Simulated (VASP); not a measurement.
# SbAs (R3m) in VASP: single point with PBEsol

Aim: the single point of SbAs with PBEsol.

Everything below comes from runs of VASP 6.6.1. Logs are shortened: lines on timing, memory, paths and dates and some standing lists are left out, and cuts for length are marked.

## (1) The cell of the first run

The structure is trigonal, space group R3m (No. 160). Conventional cell: a = 4.065 Å, b = 4.065 Å, c = 11.150 Å, α = 90.00°, β = 90.00°, γ = 120.00°. Within 3.6 Å of Sb (site symmetry 3m) lie 6 As at 2.73 to 3.30 Å. As (site symmetry 3m) has 6 Sb at 2.73 to 3.30 Å within 3.6 Å.

## (2) Single point, PBEsol

INCAR

```
SYSTEM = SbAs
PREC = Accurate
ENCUT = 510
EDIFF = 1E-6
ISMEAR = -1
SIGMA = 0.05
LREAL = .False.
LASPH = .True.
NELM = 120
ALGO = Normal
ISIF = 2
LWAVE = .False.
LCHARG = .False.
GGA = PS
NBANDS = 22
GGA_COMPAT = .False.
```

KPOINTS

```
regular mesh
0
Gamma
  6 6 6
  0 0 0
```

POSCAR

```
SbAs
1.0
    2.0327140000      1.1735880000      3.7165940000
   -2.0327140000      1.1735880000      3.7165940000
    0.0000000000     -2.3471760000      3.7165940000
Sb As
1 1
Direct
    0.2250676773      0.2325658318      0.2283630003
    0.7661848705      0.7736852062      0.7694502153
```

Potentials or basis: VASP PAW PBE potentials, release 64 (Sb_d_GW, As_d).

Launch:

```sh
> cat potpaw_PBE.64/Sb_d_GW/POTCAR potpaw_PBE.64/As_d/POTCAR > POTCAR
> mpirun -np 1 vasp_std > vasp.out
```

OUTCAR:

```text
SYSTEM = SbAs
   PREC = Accurate
   ENCUT = 510
   EDIFF = 1E-6
   ISMEAR = -1
   LREAL = .False.
   LASPH = .True.
   NELM = 120
   ISIF = 2
   GGA = PS

 ion  position               nearest neighbor table
   1  0.225  0.233  0.228-   2 2.73   2 2.73   2 2.73
   2  0.766  0.774  0.769-   1 2.73   1 2.73   1 2.73

  LATTYP: Found a trigonal (rhomboedric) cell.
 ALAT       =     4.3957144994
 COS(alpha) =     0.5723154030

  Lattice vectors:

 A1 = (   2.0327140000,   1.1735880000,   3.7165940000)
 A2 = (  -2.0327140000,   1.1735880000,   3.7165940000)
 A3 = (   0.0000000000,  -2.3471760000,   3.7165940000)

Analysis of symmetry for initial positions (statically):
=====================================================================
 Subroutine PRICEL returns:
 Original cell was already a primitive cell.

 Routine SETGRP: Setting up the symmetry group for a
 trigonal (rhombohedral) supercell.

 Subroutine GETGRP returns: Found  2 space group operations
 (whereof  1 operations were pure point group operations)
 out of a pool of 12 trial point group operations.

The static configuration has the point symmetry C_1 .
 The point group associated with its full space group is C_1h.

Analysis of symmetry for dynamics (positions and initial velocities):
=====================================================================
 Subroutine PRICEL returns:
 Original cell was already a primitive cell.

 Routine SETGRP: Setting up the symmetry group for a
 trigonal (rhombohedral) supercell.

 Subroutine GETGRP returns: Found  2 space group operations
 (whereof  1 operations were pure point group operations)
 out of a pool of 12 trial point group operations.

The dynamic configuration has the point symmetry C_1 .
 The point group associated with its full space group is C_1h.

 Subroutine INISYM returns: Found  2 space group operations
 (whereof  1 operations are pure point group operations),
 and found     1 'primitive' translations

----------------------------------------------------------------------------------------

                                     Primitive cell

  volume of cell :      53.1971

  direct lattice vectors                    reciprocal lattice vectors
     2.032714000  1.173588000  3.716594000     0.245976561  0.142014631  0.089687852
    -2.032714000  1.173588000  3.716594000    -0.245976561  0.142014631  0.089687852
     0.000000000 -2.347176000  3.716594000     0.000000000 -0.284029262  0.089687852

  length of vectors
     4.395714499  4.395714499  4.395714519     0.297853210  0.297853210  0.297853206

  position of ions in fractional coordinates (direct lattice)
     0.225067677  0.232565832  0.228363000
     0.766184870  0.773685206  0.769450215

  ion indices of the primitive-cell ions
   primitive index   ion index
                 1           1
                 2           2

----------------------------------------------------------------------------------------

 KPOINTS: regular mesh

Automatic generation of k-mesh.
 Grid dimensions read from file:
 generate k-points for:    6    6    6

 Generating k-lattice:

  Cartesian coordinates                     Fractional coordinates (reciprocal lattice)
     0.040996094  0.023669105  0.014947975     0.166666667  0.000000000  0.000000000
    -0.040996094  0.023669105  0.014947975     0.000000000  0.166666667  0.000000000
     0.000000000 -0.047338210  0.014947975     0.000000000  0.000000000  0.166666667

  Length of vectors
     0.049642202  0.049642202  0.049642201

  Shift w.r.t. Gamma in fractional coordinates (k-lattice)
     0.000000000  0.000000000  0.000000000

 Subroutine IBZKPT returns following result:
 ===========================================

 Found     68 irreducible k-points:

 Following reciprocal coordinates:
            Coordinates               Weight
  0.000000  0.000000  0.000000      1.000000
  0.166667 -0.000000  0.000000      4.000000
  0.000000  0.000000  0.166667      2.000000
  0.333333 -0.000000  0.000000      4.000000
  0.000000  0.000000  0.333333      2.000000
  0.500000  0.000000  0.000000      2.000000
[... 16 lines left out ...]
  0.500000  0.333333  0.000000      4.000000
  0.500000 -0.000000 -0.333333      4.000000
 [... further k-points ...]
   k-points           NKPTS =     68   k-points in BZ     NKDIM =     68   number of bands    NBANDS=     22
   number of dos      NEDOS =    301   number of ions     NIONS =      2
   total plane-waves  NPLWV =  32768
   dimension x,y,z NGX =    32 NGY =   32 NGZ =   32
   dimension x,y,z NGXF=    64 NGYF=   64 NGZF=   64
   ions per type =               1   1
   NGX,Y,Z   is equivalent  to a cutoff of  12.10, 12.10, 12.10 a.u.
   NGXF,Y,Z  is equivalent  to a cutoff of  24.20, 24.20, 24.20 a.u.
 SYSTEM =  SbAs
   PREC   = accura    normal or accurate (medium, high low for compatibility)
   ISTART =      0    job   : 0-new  1-cont  2-samecut
   ICHARG =      2    charge: 1-file 2-atom 10-const
   ISPIN  =      1    spin polarized calculation?
   LNONCOLLINEAR =      F non collinear calculations
   LSORBIT =      F    spin-orbit coupling
   LASPH  =      T    aspherical Exc in radial PAW
   ENCUT  =  510.0 eV  37.48 Ry    6.12 a.u.   8.09  8.09  8.09*2*pi/ulx,y,z
   NELM   =    120;   NELMIN=  2; NELMDL= -5     # of ELM steps
   EDIFF  = 0.1E-05   stopping-criterion for ELM
   LREAL  =      F    real-space projection
[... 7 lines left out ...]
   TEBEG  =    0.0;   TEEND  =   0.0 temperature during run
   PSTRESS=    0.0 pullay stress
   NELECT =      30.0000    total number of electrons
   NUPDOWN=      -1.0000    fix difference up-down
   EMIN   =  10.00;   EMAX   =-10.00  energy-range for DOS
   EFERMI =   0.00;   METHOD = LEGACY
   ISMEAR =    -1;   SIGMA  =   0.05  broadening in eV -4-tet -1-fermi 0-gaus
   EFERMI_NEDOS =   21; number of points for ismear=-14 and -15
   IALGO  =     38    algorithm
   IMIX   =      4    mixing-type and parameters
     AMIX     =   0.40;   BMIX     =  1.00
     AMIX_MAG =   1.60;   BMIX_MAG =  1.00
  volume/ion in A,a.u.               =      26.60       179.50
  Fermi-wavevector in a.u.,A,eV,Ry     =   1.352547  2.555944 24.890285  1.829384
  Thomas-Fermi vector in A             =   2.479877
   LORBIT       =      0    0 simple, 1 ext, 2 COOP (PROOUT), +10 PAW based schemes
   GGA     = PS    functional components
   LHFCALC =     F    Hartree Fock is set to
   AEXX    =    0.0000 exact exchange contribution
   IVDW    =     0    specifies the selected vdW correction
   LEPSILON=     F    determine dielectric tensor
   LRPA    =     F    only Hartree local field effects (RPA)
 non-spin polarized calculation
  energy-cutoff  :      510.00
  volume of cell :       53.20
 maximum number of plane-waves:      1418
   NGX = 17   NGY = 17   NGZ = 17

 number of electron      29.9999999 magnetization

 Free energy of the ion-electron system (eV)
  ---------------------------------------------------
  ext. energy  EPLUGINS =         0.00000000
  ---------------------------------------------------
  free energy    TOTEN  =        -9.73651287 eV

  energy without entropy =       -9.73423492  energy(sigma->0) =       -9.73537390

 E-fermi :   4.1855     XC(G=0): -10.2612

 val. band max:        4.1787880608   @ k =   0.1667   0.1667   0.3333
 cond. band min:       4.6693503918   @ k =   0.5000   0.0000   0.0000
 fundamental gap:      0.4905623310
 Fermi energy:         4.1854676192

 k-point     1 :       0.0000    0.0000    0.0000
  band No.  band energies     occupation
      1     -31.6183      2.00000
      2     -31.6183      2.00000
      3     -31.6068      2.00000
      4     -31.6068      2.00000
      5     -31.6009      2.00000
      6     -25.0634      2.00000
[... 14 lines left out ...]
     21      10.4526      0.00000
     22      11.7701      0.00000

 k-point     2 :       0.1667   -0.0000    0.0000
  band No.  band energies     occupation
      1     -31.6182      2.00000
      2     -31.6180      2.00000
      3     -31.6068      2.00000
      4     -31.6068      2.00000
      5     -31.6008      2.00000
      6     -25.0640      2.00000
[... 14 lines left out ...]
     21      10.5268      0.00000
     22      13.7036      0.00000

 k-point     3 :       0.0000    0.0000    0.1667
  band No.  band energies     occupation
      1     -31.6182      2.00000
      2     -31.6180      2.00000
      3     -31.6068      2.00000
      4     -31.6068      2.00000
      5     -31.6008      2.00000
      6     -25.0640      2.00000
[... 14 lines left out ...]
     21      10.5268      0.00000
     22      13.6929      0.00000

 k-point     4 :       0.3333   -0.0000    0.0000
  band No.  band energies     occupation
      1     -31.6180      2.00000
      2     -31.6174      2.00000
      3     -31.6067      2.00000
      4     -31.6067      2.00000
      5     -31.6004      2.00000
      6     -25.0654      2.00000
[... 14 lines left out ...]
     21      12.3095      0.00000
     22      15.3033      0.00000

 k-point     5 :       0.0000    0.0000    0.3333
  band No.  band energies     occupation
      1     -31.6180      2.00000
      2     -31.6174      2.00000
      3     -31.6067      2.00000
      4     -31.6067      2.00000
      5     -31.6004      2.00000
      6     -25.0654      2.00000
[... 417 lines left out ...]
 k-point    22 :      -0.3333   -0.0000   -0.3333
  band No.  band energies     occupation
      1     -31.6181      2.00000
      2     -31.6176      2.00000
      3     -31.6068      2.00000
      4     -31.6065      2.00000
      5     -31.6003      2.00000
      6     -25.0664      2.00000
[... 14 lines left out ...]
     21      13.2675      0.00000
     22      14.5778      0.00000

 k-point    23 :       0.5000    0.3333    0.0000
  band No.  band energies     occupation
      1     -31.6179      2.00000
      2     -31.6174      2.00000
      3     -31.6069      2.00000
      4     -31.6064      2.00000
      5     -31.6002      2.00000
      6     -25.0654      2.00000
[... 14 lines left out ...]
     21      14.7215      0.00000
     22      15.3560      0.00000

 k-point    24 :       0.5000   -0.0000   -0.3333
  band No.  band energies     occupation
      1     -31.6179      2.00000
      2     -31.6174      2.00000
      3     -31.6068      2.00000
      4     -31.6064      2.00000
      5     -31.6002      2.00000
      6     -25.0654      2.00000
[... 14 lines left out ...]
     21      14.7216      0.00000
     22      15.3586      0.00000

 [... further k-points ...]
[... 5 lines left out ...]
  --------------------------------------------------------------------------------------
  -------------------------------------------------------------------------------------
  Total       -0.5749965     -0.5749167     -0.9028276      0.0000000      0.0003539      0.0000000
  in kB      -17.3175900    -17.3151872    -27.1911208      0.0000000      0.0106578      0.0000000
  external PRESSURE =     -20.6079660 kB  Pullay stress =       0.0000000 kB

 VOLUME and BASIS-vectors are now :
 -----------------------------------------------------------------------------
  energy-cutoff  :      510.00
  volume of cell :       53.20
      direct lattice vectors                 reciprocal lattice vectors
     2.032714000  1.173588000  3.716594000     0.245976561  0.142014631  0.089687852
    -2.032714000  1.173588000  3.716594000    -0.245976561  0.142014631  0.089687852
     0.000000000 -2.347176000  3.716594000     0.000000000 -0.284029262  0.089687852

 POSITION                                       TOTAL-FORCE (eV/Angst)
 -----------------------------------------------------------------------------------
     -0.01524      0.00107      2.54957         0.000000      0.000307      0.004271
     -0.01525      0.00114      8.58281         0.000000     -0.000307     -0.004271
 -----------------------------------------------------------------------------------
    total drift:                                0.003050      0.000253      0.000882

  FREE ENERGIE OF THE ION-ELECTRON SYSTEM (eV)
  ---------------------------------------------------
  free  energy   TOTEN  =        -9.7365128656 eV

  energy  without entropy=       -9.7342349250  energy(sigma->0) =       -9.73537390
```

It took 32 s on 1 thread of Intel Xeon Platinum 8488C (Sapphire Rapids), shared host; peak memory 0.24 GiB.

Results:

* Free energy: -9.7365 eV
* Pressure: -2.1 GPa
* Largest force: 0.004 eV/Å
* Band gap on the k mesh: zero (bands 15 and 16 overlap by 0.13 eV)

Forces on the atoms (eV/Å):
```
Sb   0.000  0.000  0.004
As   0.000  0.000 -0.004
```

Caveat: semilocal functionals underestimate gaps, and a narrow one can read as zero; the PAW data sets were made with another functional, which shifts forces and pressure a little; spin-orbit coupling is left out, which moves the levels of the heavy elements.

The gap in the log of VASP goes by the Fermi energy; the results here count the filled bands.